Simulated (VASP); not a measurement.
# Ba (Fm-3m) in VASP: further runs

Aim: see how the results for Ba move with the level of theory and the settings. Levels: RPBE, HSE03+TS. Tasks: single point, relaxation of the atoms.

All numbers are computed with VASP 6.6.1; they aren't measurements. Logs are shortened: lines on timing, memory, paths and dates and some standing lists are left out, and cuts for length are marked.

## (1) The structure

Symmetry: Fm-3m, No. 225, cubic system. The conventional cell has a = 6.465 Å, b = 6.465 Å, c = 6.465 Å, α = 90.00°, β = 90.00°, γ = 90.00°.

This isn't the form of Ba at room conditions, which is bcc.

## (2) Single point, RPBE

run.py

```python
from ase.calculators.vasp import Vasp
from ase.dft.bandgap import bandgap
from ase.io import read

atoms = read('POSCAR')
calc = Vasp(
    directory='calc',
    xc='rpbe',
    pp='PBE',
    setups='minimal',
    prec='Accurate',
    encut=500,
    ediff=1e-07,
    ismear=0,
    sigma=0.05,
    lreal=False,
    lasph=True,
    nelm=100,
    algo='Normal',
    isif=2,
    lwave=False,
    lcharg=False,
    kpts=[7, 7, 7],
    gamma=True,
    nbands=11,
)
atoms.calc = calc

print('energy (eV):', atoms.get_potential_energy())
print('free energy (eV):', atoms.get_potential_energy(force_consistent=True))
print('forces (eV/A):')
print(atoms.get_forces())
print('stress (eV/A^3, Voigt):', atoms.get_stress())
print('Fermi level (eV):', calc.get_fermi_level())
gap, top, bottom = bandgap(calc)
print('band gap (eV):', gap, 'from (spin, k, band)', top, 'to', bottom)
```

POSCAR

```
Ba
1.0
    0.0000000000      3.2326650028      3.2326650028
    3.2326650028      0.0000000000      3.2326650028
    3.2326650028      3.2326650028      0.0000000000
Ba
1
Direct
    0.0000000000      0.0000000000      0.0000000000
```

Potentials or basis: VASP PAW PBE potentials, release 64 (Ba_sv).

The run is started by

```sh
$ python run.py
```

Output:

```text
energy (eV): -1.67122894
free energy (eV): -1.67257593
forces (eV/A):
[[ 0.  0. -0.]]
stress (eV/A^3, Voigt): [-0.00203568 -0.00203568 -0.00203568  0.          0.          0.        ]
Fermi level (eV): 1.55431664
band gap (eV): 0.0 from (spin, k, band) (None, None, None) to (None, None, None)
```

OUTCAR:

```text
ENCUT = 500.000000
   EDIFF = 1.00e-07
   GGA = RP
   PREC = Accurate
   ISIF = 2
   ISMEAR = 0
   NELM = 100
   LASPH = .TRUE.
   LREAL = .FALSE.

 ion  position               nearest neighbor table
   1  0.000  0.000  0.000-

  LATTYP: Found a face centered cubic cell.
 ALAT       =     6.4653300056

  Lattice vectors:

 A1 = (   0.0000000000,   3.2326650028,   3.2326650028)
 A2 = (   3.2326650028,   0.0000000000,   3.2326650028)
 A3 = (   3.2326650028,   3.2326650028,   0.0000000000)

Analysis of symmetry for initial positions (statically):
=====================================================================
 Subroutine PRICEL returns:
 Original cell was already a primitive cell.

 Routine SETGRP: Setting up the symmetry group for a
 face centered cubic supercell.

 Subroutine GETGRP returns: Found 48 space group operations
 (whereof 48 operations were pure point group operations)
 out of a pool of 48 trial point group operations.

The static configuration has the point symmetry O_h .

Analysis of symmetry for dynamics (positions and initial velocities):
=====================================================================
 Subroutine PRICEL returns:
 Original cell was already a primitive cell.

 Routine SETGRP: Setting up the symmetry group for a
 face centered cubic supercell.

 Subroutine GETGRP returns: Found 48 space group operations
 (whereof 48 operations were pure point group operations)
 out of a pool of 48 trial point group operations.

The dynamic configuration has the point symmetry O_h .

 Subroutine INISYM returns: Found 48 space group operations
 (whereof 48 operations are pure point group operations),
 and found     1 'primitive' translations

----------------------------------------------------------------------------------------

                                     Primitive cell

  volume of cell :      67.5635

  direct lattice vectors                    reciprocal lattice vectors
     0.000000000  3.232665003  3.232665003    -0.154671146  0.154671146  0.154671146
     3.232665003  0.000000000  3.232665003     0.154671146 -0.154671146  0.154671146
     3.232665003  3.232665003  0.000000000     0.154671146  0.154671146 -0.154671146

  length of vectors
     4.571678690  4.571678690  4.571678690     0.267898283  0.267898283  0.267898283

  position of ions in fractional coordinates (direct lattice)
     0.000000000  0.000000000  0.000000000

  ion indices of the primitive-cell ions
   primitive index   ion index
                 1           1

----------------------------------------------------------------------------------------

 KPOINTS: KPOINTS created by Atomic Simulation Env

Automatic generation of k-mesh.
 Grid dimensions read from file:
 generate k-points for:    7    7    7

 Generating k-lattice:

  Cartesian coordinates                     Fractional coordinates (reciprocal lattice)
    -0.022095878  0.022095878  0.022095878     0.142857143  0.000000000  0.000000000
     0.022095878 -0.022095878  0.022095878     0.000000000  0.142857143  0.000000000
     0.022095878  0.022095878 -0.022095878     0.000000000  0.000000000  0.142857143

  Length of vectors
     0.038271183  0.038271183  0.038271183

  Shift w.r.t. Gamma in fractional coordinates (k-lattice)
     0.000000000  0.000000000  0.000000000

 Subroutine IBZKPT returns following result:
 ===========================================

 Found     20 irreducible k-points:

 Following reciprocal coordinates:
            Coordinates               Weight
  0.000000  0.000000  0.000000      1.000000
  0.142857  0.000000  0.000000      8.000000
  0.285714  0.000000  0.000000      8.000000
  0.428571  0.000000  0.000000      8.000000
  0.142857  0.142857  0.000000      6.000000
  0.285714  0.142857  0.000000     24.000000
[... 12 lines left out ...]
 -0.428571  0.428571  0.142857     24.000000
 -0.285714  0.428571  0.142857     24.000000
   k-points           NKPTS =     20   k-points in BZ     NKDIM =     20   number of bands    NBANDS=     11
   number of dos      NEDOS =    301   number of ions     NIONS =      1
   total plane-waves  NPLWV =  46656
   dimension x,y,z NGX =    36 NGY =   36 NGZ =   36
   dimension x,y,z NGXF=    72 NGYF=   72 NGZF=   72
   ions per type =               1
   NGX,Y,Z   is equivalent  to a cutoff of  13.09, 13.09, 13.09 a.u.
   NGXF,Y,Z  is equivalent  to a cutoff of  26.18, 26.18, 26.18 a.u.
 SYSTEM =  unknown system
   PREC   = accura    normal or accurate (medium, high low for compatibility)
   ISTART =      0    job   : 0-new  1-cont  2-samecut
   ICHARG =      2    charge: 1-file 2-atom 10-const
   ISPIN  =      1    spin polarized calculation?
   LNONCOLLINEAR =      F non collinear calculations
   LSORBIT =      F    spin-orbit coupling
   LASPH  =      T    aspherical Exc in radial PAW
   ENCUT  =  500.0 eV  36.75 Ry    6.06 a.u.   8.34  8.34  8.34*2*pi/ulx,y,z
   NELM   =    100;   NELMIN=  2; NELMDL= -5     # of ELM steps
   EDIFF  = 0.1E-06   stopping-criterion for ELM
   LREAL  =      F    real-space projection
   EDIFFG = 0.1E-05   stopping-criterion for IOM
   NSW    =      0    number of steps for IOM
   IBRION =     -1    ionic relax: 0-MD 1-quasi-New 2-CG
   NFREE  =      0    steps in history (QN), initial steepest desc. (CG)
   ISIF   =      2    stress and relaxation
   ISYM   =      2    0-nonsym 1-usesym 2-fastsym
   POTIM  = 0.5000    time-step for ionic-motion
   TEBEG  =    0.0;   TEEND  =   0.0 temperature during run
   PSTRESS=    0.0 pullay stress
   NELECT =      10.0000    total number of electrons
   NUPDOWN=      -1.0000    fix difference up-down
   EMIN   =  10.00;   EMAX   =-10.00  energy-range for DOS
   EFERMI =   0.00;   METHOD = LEGACY
   ISMEAR =     0;   SIGMA  =   0.05  broadening in eV -4-tet -1-fermi 0-gaus
   EFERMI_NEDOS =   21; number of points for ismear=-14 and -15
   IALGO  =     38    algorithm
   IMIX   =      4    mixing-type and parameters
     AMIX     =   0.40;   BMIX     =  1.00
     AMIX_MAG =   1.60;   BMIX_MAG =  1.00
  volume/ion in A,a.u.               =      67.56       455.94
  Fermi-wavevector in a.u.,A,eV,Ry     =   0.865973  1.636451 10.203124  0.749908
  Thomas-Fermi vector in A             =   1.984294
   LORBIT       =      0    0 simple, 1 ext, 2 COOP (PROOUT), +10 PAW based schemes
   GGA     = RP    functional components
   LHFCALC =     F    Hartree Fock is set to
   AEXX    =    0.0000 exact exchange contribution
   IVDW    =     0    specifies the selected vdW correction
   LEPSILON=     F    determine dielectric tensor
   LRPA    =     F    only Hartree local field effects (RPA)
 non-spin polarized calculation
 Gauss-broadening in eV      SIGMA  =   0.05
  energy-cutoff  :      500.00
  volume of cell :       67.56
 maximum number of plane-waves:      1735
 NGX is ok and might be reduce to    36
   NGX = 17   NGY = 17   NGZ = 17

 number of electron      10.0000000 magnetization

 Free energy of the ion-electron system (eV)
  ---------------------------------------------------
  ext. energy  EPLUGINS =         0.00000000
  ---------------------------------------------------
  free energy    TOTEN  =        -1.67257593 eV

  energy without entropy =       -1.66988196  energy(sigma->0) =       -1.67122894

 E-fermi :   1.5543     XC(G=0):  -7.0810

 val. band max:        1.5344140817   @ k =  -0.2857   0.4286   0.1429
 cond. band min:       1.5866598852   @ k =  -0.4286   0.4286   0.0000
 fundamental gap:      0.0522458035
 Fermi energy:         1.5543166352

 k-point     1 :       0.0000    0.0000    0.0000
  band No.  band energies     occupation
      1     -27.5067      2.00000
      2     -12.5070      2.00000
      3     -12.5070      2.00000
      4     -12.5070      2.00000
      5      -1.1712      2.00000
      6       3.2889      0.00000
      7       3.2889      0.00000
      8       3.2889      0.00000
      9       4.7219      0.00000
     10       4.7219      0.00000
     11       7.3821      0.00000

 k-point     2 :       0.1429    0.0000    0.0000
  band No.  band energies     occupation
      1     -27.5013      2.00000
      2     -12.5776      2.00000
      3     -12.5160      2.00000
      4     -12.5160      2.00000
      5      -0.8488      2.00000
      6       2.9245      0.00000
      7       3.4230      0.00000
      8       3.4230      0.00000
      9       4.5639      0.00000
     10       4.5639      0.00000
     11       8.0041      0.00000

 k-point     3 :       0.2857    0.0000    0.0000
  band No.  band energies     occupation
      1     -27.4891      2.00000
      2     -12.7307      2.00000
      3     -12.5363      2.00000
      4     -12.5363      2.00000
      5      -0.0630      2.00000
      6       2.4223      0.00000
      7       3.3992      0.00000
      8       3.3992      0.00000
      9       4.8275      0.00000
     10       4.8275      0.00000
     11       7.2849      0.00000
[... 211 lines left out ...]
 k-point    19 :      -0.4286    0.4286    0.1429
  band No.  band energies     occupation
      1     -27.4699      2.00000
      2     -12.7998      2.00000
      3     -12.6689      2.00000
      4     -12.6280      2.00000
      5       1.1700      2.00000
      6       1.7708      0.00000
      7       2.6510      0.00000
      8       4.4613      0.00000
      9       5.6339      0.00000
     10       6.3874      0.00000
     11       7.0714      0.00000

 k-point    20 :      -0.2857    0.4286    0.1429
  band No.  band energies     occupation
      1     -27.4691      2.00000
      2     -12.7554      2.00000
      3     -12.7339      2.00000
      4     -12.6223      2.00000
      5       1.5344      1.42652
      6       1.9090      0.00000
      7       2.4097      0.00000
      8       3.8997      0.00000
      9       5.7303      0.00000
     10       6.1000      0.00000
     11       7.3609      0.00000

------------------------ aborting loop because EDIFF is reached ----------------------------------------

  FORCE on cell =-STRESS in cart. coord.  units (eV):
  Direction    XX          YY          ZZ          XY          YZ          ZX
  --------------------------------------------------------------------------------------
  -------------------------------------------------------------------------------------
  Total        0.1375374      0.1375374      0.1375374     -0.0000000     -0.0000000     -0.0000000
  in kB        3.2615152      3.2615152      3.2615152     -0.0000000     -0.0000000     -0.0000000
  external PRESSURE =       3.2615152 kB  Pullay stress =       0.0000000 kB

 VOLUME and BASIS-vectors are now :
 -----------------------------------------------------------------------------
  energy-cutoff  :      500.00
  volume of cell :       67.56
      direct lattice vectors                 reciprocal lattice vectors
     0.000000000  3.232665003  3.232665003    -0.154671146  0.154671146  0.154671146
     3.232665003  0.000000000  3.232665003     0.154671146 -0.154671146  0.154671146
     3.232665003  3.232665003  0.000000000     0.154671146  0.154671146 -0.154671146

 POSITION                                       TOTAL-FORCE (eV/Angst)
 -----------------------------------------------------------------------------------
      0.00000      0.00000      0.00000         0.000000      0.000000     -0.000000
 -----------------------------------------------------------------------------------
    total drift:                               -0.000000     -0.000000     -0.000000

  FREE ENERGIE OF THE ION-ELECTRON SYSTEM (eV)
  ---------------------------------------------------
  free  energy   TOTEN  =        -1.6725759301 eV

  energy  without entropy=       -1.6698819588  energy(sigma->0) =       -1.67122894
```

INCAR:

```text
ENCUT = 500.000000
SIGMA = 0.050000
EDIFF = 1.00e-07
ALGO = Normal
GGA = RP
PREC = Accurate
ISIF = 2
ISMEAR = 0
NBANDS = 11
NELM = 100
LASPH = .TRUE.
LCHARG = .FALSE.
LWAVE = .FALSE.
LREAL = .FALSE.
```

Run time: 11 s. Hardware: 1 thread of AMD EPYC 9R45 (Zen 5), shared host; peak memory 0.16 GiB.

Results:

```
Free energy            : -1.6726 eV
Pressure               : 0.3 GPa
Band gap on the k mesh : none (metal or under the smearing width)
```

Levels at points of the mesh, in eV from the Fermi level:
```tsv
k point	band 2	band 3	band 4	band 5	band 6	band 7	band 8	band 9
(0.00, 0.00, 0.00)	-14.06	-14.06	-14.06	-2.73	1.73	1.73	1.73	3.17
```

Caveat: the PAW data sets were made with another functional, which shifts forces and pressure a little. The run has no spin-orbit coupling, so splittings on Ba are missing.

(Part 1 of 2 ends here.)
